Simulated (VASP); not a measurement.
# SrSi (Cmcm) in VASP: further runs, part 2 of 2

VASP 6.6.1. Earlier steps stand in the parts before.

## Step 3: Single point, PBEsol

The input, INCAR:

```
  ALGO = Normal
  EDIFF = 1E-7
  ENCUT = 520
  GGA = PS
  ISIF = 2
  ISMEAR = -1
  LASPH = True
  LCHARG = True
  LELF = True
  LREAL = False
  LVHAR = True
  LWAVE = False
  NBANDS = 22
  NELM = 80
  PREC = Accurate
  SIGMA = 0.15
```

The input, KPOINTS:

```
k-points
0
Gamma
  6 6 6
```

The input, POSCAR:

```
SrSi
1.0
    2.4150000000     -5.6650000000      0.0000000000
    2.4150000000      5.6650000000      0.0000000000
    0.0000000000      0.0000000000      4.0400000000
Sr Si
2 2
Direct
    0.6400000000      0.3600000000      0.2500000000
    0.3600000000      0.6400000000      0.7500000000
    0.9340000000      0.0660000000      0.2500000000
    0.0660000000      0.9340000000      0.7500000000
```

Potentials or basis: VASP PAW PBE potentials, release 64 (Sr_sv, Si).

Started as:

```
cat potpaw_PBE.64/Sr_sv/POTCAR potpaw_PBE.64/Si/POTCAR > POTCAR
mpirun -np 1 vasp_std > vasp.out
```

OUTCAR:

```text
EDIFF = 1E-7
   ENCUT = 520
   GGA = PS
   ISIF = 2
   ISMEAR = -1
   LASPH = True
   LREAL = False
   NELM = 80
   PREC = Accurate

 ion  position               nearest neighbor table
   1  0.640  0.360  0.250-   4 3.26   4 3.26   4 3.26   4 3.26   3 3.33   3 3.36   3 3.36   2 3.76
                             2 3.76   2 4.02   2 4.02   2 4.02   2 4.02
   2  0.360  0.640  0.750-   3 3.26   3 3.26   3 3.26   3 3.26   4 3.33   4 3.36   4 3.36   1 3.76
                             1 3.76   1 4.02   1 4.02   1 4.02   1 4.02
   3  0.934  0.066  0.250-   4 2.51   4 2.51   2 3.26   2 3.26   2 3.26   2 3.26   1 3.33   1 3.36
                             1 3.36
   4  0.066  0.934  0.750-   3 2.51   3 2.51   1 3.26   1 3.26   1 3.26   1 3.26   2 3.33   2 3.36
                             2 3.36

  LATTYP: Found a base centered orthorhombic cell.
 ALAT       =     4.8300000000
 B/A-ratio  =     2.3457556936
 C/A-ratio  =     0.8364389234

  Lattice vectors:

 A1 = (   2.4150000000,  -5.6650000000,   0.0000000000)
 A2 = (   2.4150000000,   5.6650000000,   0.0000000000)
 A3 = (   0.0000000000,   0.0000000000,   4.0400000000)

Analysis of symmetry for initial positions (statically):
=====================================================================
 Subroutine PRICEL returns:
 Original cell was already a primitive cell.

 Routine SETGRP: Setting up the symmetry group for a
 base centered orthorhombic supercell.

 Subroutine GETGRP returns: Found  8 space group operations
 (whereof  4 operations were pure point group operations)
 out of a pool of  8 trial point group operations.

The static configuration has the point symmetry C_2h.
 The point group associated with its full space group is D_2h.

Analysis of symmetry for dynamics (positions and initial velocities):
=====================================================================
 Subroutine PRICEL returns:
 Original cell was already a primitive cell.

 Routine SETGRP: Setting up the symmetry group for a
 base centered orthorhombic supercell.

 Subroutine GETGRP returns: Found  8 space group operations
 (whereof  4 operations were pure point group operations)
 out of a pool of  8 trial point group operations.

The dynamic configuration has the point symmetry C_2h.
 The point group associated with its full space group is D_2h.

 Subroutine INISYM returns: Found  8 space group operations
 (whereof  4 operations are pure point group operations),
 and found     1 'primitive' translations

----------------------------------------------------------------------------------------

                                     Primitive cell

  volume of cell :     110.5423

  direct lattice vectors                    reciprocal lattice vectors
     2.415000000 -5.665000000  0.000000000     0.207039337 -0.088261253  0.000000000
     2.415000000  5.665000000  0.000000000     0.207039337  0.088261253  0.000000000
     0.000000000  0.000000000  4.040000000     0.000000000  0.000000000  0.247524752

  length of vectors
     6.158283040  6.158283040  4.040000000     0.225067403  0.225067403  0.247524752

  position of ions in fractional coordinates (direct lattice)
     0.640000000  0.360000000  0.250000000
     0.360000000  0.640000000  0.750000000
     0.934000000  0.066000000  0.250000000
[... 32 lines left out ...]

 Found     52 irreducible k-points:

 Following reciprocal coordinates:
            Coordinates               Weight
  0.000000  0.000000  0.000000      1.000000
  0.166667  0.000000  0.000000      4.000000
  0.333333  0.000000  0.000000      4.000000
  0.500000  0.000000  0.000000      2.000000
  0.166667  0.166667  0.000000      2.000000
  0.333333  0.166667  0.000000      4.000000
[... 16 lines left out ...]
  0.333333  0.333333  0.166667      4.000000
  0.500000  0.333333  0.166667      8.000000
 [... further k-points ...]
   k-points           NKPTS =     52   k-points in BZ     NKDIM =     52   number of bands    NBANDS=     22
   number of dos      NEDOS =    301   number of ions     NIONS =      4
   total plane-waves  NPLWV =  69120
   dimension x,y,z NGX =    48 NGY =   48 NGZ =   30
   dimension x,y,z NGXF=    96 NGYF=   96 NGZF=   60
   ions per type =               2   2
   NGX,Y,Z   is equivalent  to a cutoff of  12.96, 12.96, 12.34 a.u.
   NGXF,Y,Z  is equivalent  to a cutoff of  25.92, 25.92, 24.69 a.u.
 SYSTEM =  unknown system
   PREC   = accura    normal or accurate (medium, high low for compatibility)
   ISTART =      0    job   : 0-new  1-cont  2-samecut
   ICHARG =      2    charge: 1-file 2-atom 10-const
   ISPIN  =      1    spin polarized calculation?
   LNONCOLLINEAR =      F non collinear calculations
   LSORBIT =      F    spin-orbit coupling
   LASPH  =      T    aspherical Exc in radial PAW
   ENCUT  =  520.0 eV  38.22 Ry    6.18 a.u.  11.45 11.45  7.51*2*pi/ulx,y,z
   NELM   =     80;   NELMIN=  2; NELMDL= -5     # of ELM steps
   EDIFF  = 0.1E-06   stopping-criterion for ELM
   LREAL  =      F    real-space projection
   EDIFFG = 0.1E-05   stopping-criterion for IOM
   NSW    =      0    number of steps for IOM
   IBRION =     -1    ionic relax: 0-MD 1-quasi-New 2-CG
   NFREE  =      0    steps in history (QN), initial steepest desc. (CG)
   ISIF   =      2    stress and relaxation
   ISYM   =      2    0-nonsym 1-usesym 2-fastsym
   POTIM  = 0.5000    time-step for ionic-motion
   TEBEG  =    0.0;   TEEND  =   0.0 temperature during run
   PSTRESS=    0.0 pullay stress
   NELECT =      28.0000    total number of electrons
   NUPDOWN=      -1.0000    fix difference up-down
   EMIN   =  10.00;   EMAX   =-10.00  energy-range for DOS
   EFERMI =   0.00;   METHOD = LEGACY
   ISMEAR =    -1;   SIGMA  =   0.15  broadening in eV -4-tet -1-fermi 0-gaus
   EFERMI_NEDOS =   21; number of points for ismear=-14 and -15
   IALGO  =     38    algorithm
   IMIX   =      4    mixing-type and parameters
     AMIX     =   0.40;   BMIX     =  1.00
     AMIX_MAG =   1.60;   BMIX_MAG =  1.00
  volume/ion in A,a.u.               =      27.64       186.49
  Fermi-wavevector in a.u.,A,eV,Ry     =   1.035821  1.957418 14.598032  1.072925
  Thomas-Fermi vector in A             =   2.170182
   LORBIT       =      0    0 simple, 1 ext, 2 COOP (PROOUT), +10 PAW based schemes
   GGA     = PS    functional components
   LHFCALC =     F    Hartree Fock is set to
   AEXX    =    0.0000 exact exchange contribution
   IVDW    =     0    specifies the selected vdW correction
   LEPSILON=     F    determine dielectric tensor
   LRPA    =     F    only Hartree local field effects (RPA)
 non-spin polarized calculation
  energy-cutoff  :      520.00
  volume of cell :      110.54
 maximum number of plane-waves:      2997
 NGX is ok and might be reduce to    48
   NGX = 23   NGY = 23   NGZ = 15

 number of electron      28.0000000 magnetization

 Free energy of the ion-electron system (eV)
  ---------------------------------------------------
  ext. energy  EPLUGINS =         0.00000000
  ---------------------------------------------------
  free energy    TOTEN  =       -17.27019694 eV

  energy without entropy =      -17.15045599  energy(sigma->0) =      -17.21032647

 E-fermi :   4.0177     XC(G=0):  -9.1879

 val. band max:        4.0160193448   @ k =   0.0000   0.0000   0.5000
 cond. band min:       4.0892736338   @ k =   0.5000   0.3333   0.1667
 fundamental gap:      0.0732542890
 Fermi energy:         4.0176803770

 k-point     1 :       0.0000    0.0000    0.0000
  band No.  band energies     occupation
      1     -31.3521      2.00000
      2     -31.3022      2.00000
      3     -13.6547      2.00000
      4     -13.4511      2.00000
      5     -13.3842      2.00000
      6     -13.3760      2.00000
[... 589 lines left out ...]
     21       7.8662      0.00000
     22       8.5338      0.00000

 [... further k-points ...]

------------------------ aborting loop because EDIFF is reached ----------------------------------------

  FORCE on cell =-STRESS in cart. coord.  units (eV):
  Direction    XX          YY          ZZ          XY          YZ          ZX
  --------------------------------------------------------------------------------------
  -------------------------------------------------------------------------------------
  Total       -1.2510137     -0.9077562     -0.9645019      0.0000000     -0.0000000      0.0000000
  in kB      -18.1319381    -13.1568336    -13.9792949      0.0000000     -0.0000000      0.0000000
  external PRESSURE =     -15.0893555 kB  Pullay stress =       0.0000000 kB

 VOLUME and BASIS-vectors are now :
 -----------------------------------------------------------------------------
  energy-cutoff  :      520.00
  volume of cell :      110.54
      direct lattice vectors                 reciprocal lattice vectors
     2.415000000 -5.665000000  0.000000000     0.207039337 -0.088261253  0.000000000
     2.415000000  5.665000000  0.000000000     0.207039337  0.088261253  0.000000000
     0.000000000  0.000000000  4.040000000     0.000000000  0.000000000  0.247524752

 POSITION                                       TOTAL-FORCE (eV/Angst)
 -----------------------------------------------------------------------------------
      2.41500     -1.58620      1.01000         0.000000      0.059402     -0.000000
      2.41500      1.58620      3.03000         0.000000     -0.059402      0.000000
      2.41500     -4.91722      1.01000         0.000000     -0.297420      0.000000
      2.41500      4.91722      3.03000         0.000000      0.297420      0.000000
 -----------------------------------------------------------------------------------
    total drift:                                0.000000      0.000000     -0.000000

  FREE ENERGIE OF THE ION-ELECTRON SYSTEM (eV)
  ---------------------------------------------------
  free  energy   TOTEN  =       -17.2701969436 eV

  energy  without entropy=      -17.1504559917  energy(sigma->0) =      -17.21032647
```

OSZICAR:

```text
N       E                     dE             d eps       ncg     rms          rms(c)
DAV:   1     0.124745493020E+03    0.12475E+03   -0.12694E+04  2288   0.111E+03
DAV:   2    -0.718567483707E+01   -0.13193E+03   -0.12777E+03  2722   0.235E+02
DAV:   3    -0.173823590901E+02   -0.10197E+02   -0.10130E+02  3936   0.486E+01
DAV:   4    -0.177358923809E+02   -0.35353E+00   -0.35286E+00  3136   0.864E+00
DAV:   5    -0.177484052451E+02   -0.12513E-01   -0.12512E-01  3454   0.132E+00    0.242E+01
DAV:   6    -0.173333239605E+02    0.41508E+00   -0.78769E-01  2750   0.327E+00    0.156E+01
DAV:   7    -0.172835607835E+02    0.49763E-01   -0.56893E-01  3304   0.329E+00    0.126E+00
DAV:   8    -0.172696867366E+02    0.13874E-01   -0.13269E-01  2764   0.127E+00    0.538E-01
DAV:   9    -0.172701980461E+02   -0.51131E-03   -0.79726E-03  2856   0.396E-01    0.213E-01
DAV:  10    -0.172701907178E+02    0.73283E-05   -0.92454E-04  3042   0.120E-01    0.934E-02
DAV:  11    -0.172701979392E+02   -0.72214E-05   -0.79385E-05  3246   0.515E-02    0.160E-02
DAV:  12    -0.172701971146E+02    0.82455E-06   -0.95527E-06  2794   0.147E-02    0.765E-03
DAV:  13    -0.172701971368E+02   -0.22196E-07   -0.10409E-06  3086   0.586E-03    0.266E-03
DAV:  14    -0.172701969870E+02    0.14978E-06   -0.10202E-07  1890   0.180E-03    0.118E-03
DAV:  15    -0.172701969436E+02    0.43447E-07   -0.21040E-08  1828   0.866E-04
   1 F= -.17270197E+02 E0= -.17210326E+02  d E =-.119741E+00
```

It took 1.9 min on 1 thread of Intel Xeon 8259CL, shared host; peak memory 0.27 GiB.

Results:

```yaml
Free_energy: -17.2702 eV
Pressure: -1.5 GPa
Largest_force: 0.297 eV/Å
Band_gap_on_the_k_mesh: zero (bands 14 and 15 overlap by 0.65 eV)
```

Forces in eV/Å, atoms in the order of the input:
```
Sr   0.000  0.059  0.000
Sr   0.000 -0.059  0.000
Si   0.000 -0.297  0.000
Si   0.000  0.297  0.000
```

Stress tensor (GPa, compression positive):
```
-1.81  0.00  0.00
 0.00 -1.32  0.00
 0.00  0.00 -1.40
```

Levels at points of the mesh, in eV from the Fermi level:
```csv
k point,band 10,band 11,band 12,band 13,band 14,band 15,band 16,band 17,band 18,band 19
"(0.00, 0.00, 0.00)",-5.15,-2.18,-2.07,-1.59,-0.32,1.07,1.09,2.60,3.06,3.47
"(0.50, 0.00, 0.00)",-4.81,-3.46,-1.88,-1.83,-0.74,1.06,1.56,1.77,3.25,3.43
"(0.50, 0.50, 0.00)",-5.65,-1.92,-1.67,-1.01,-0.13,-0.06,1.94,2.03,2.05,3.05
"(0.00, 0.00, 0.50)",-7.45,-2.30,-2.30,-1.39,-1.39,0.00,0.00,2.80,2.80,4.07
"(0.50, 0.00, 0.50)",-7.39,-2.45,-2.45,-1.50,-1.50,0.53,0.53,3.57,3.57,3.79
"(0.50, 0.50, 0.50)",-7.30,-2.97,-2.97,-1.10,-1.10,1.17,1.17,2.22,2.22,2.45
```

Caveat: the PAW data sets were made with another functional, which shifts forces and pressure a little.

The gap in the log of VASP goes by the Fermi energy; the results here count the filled bands.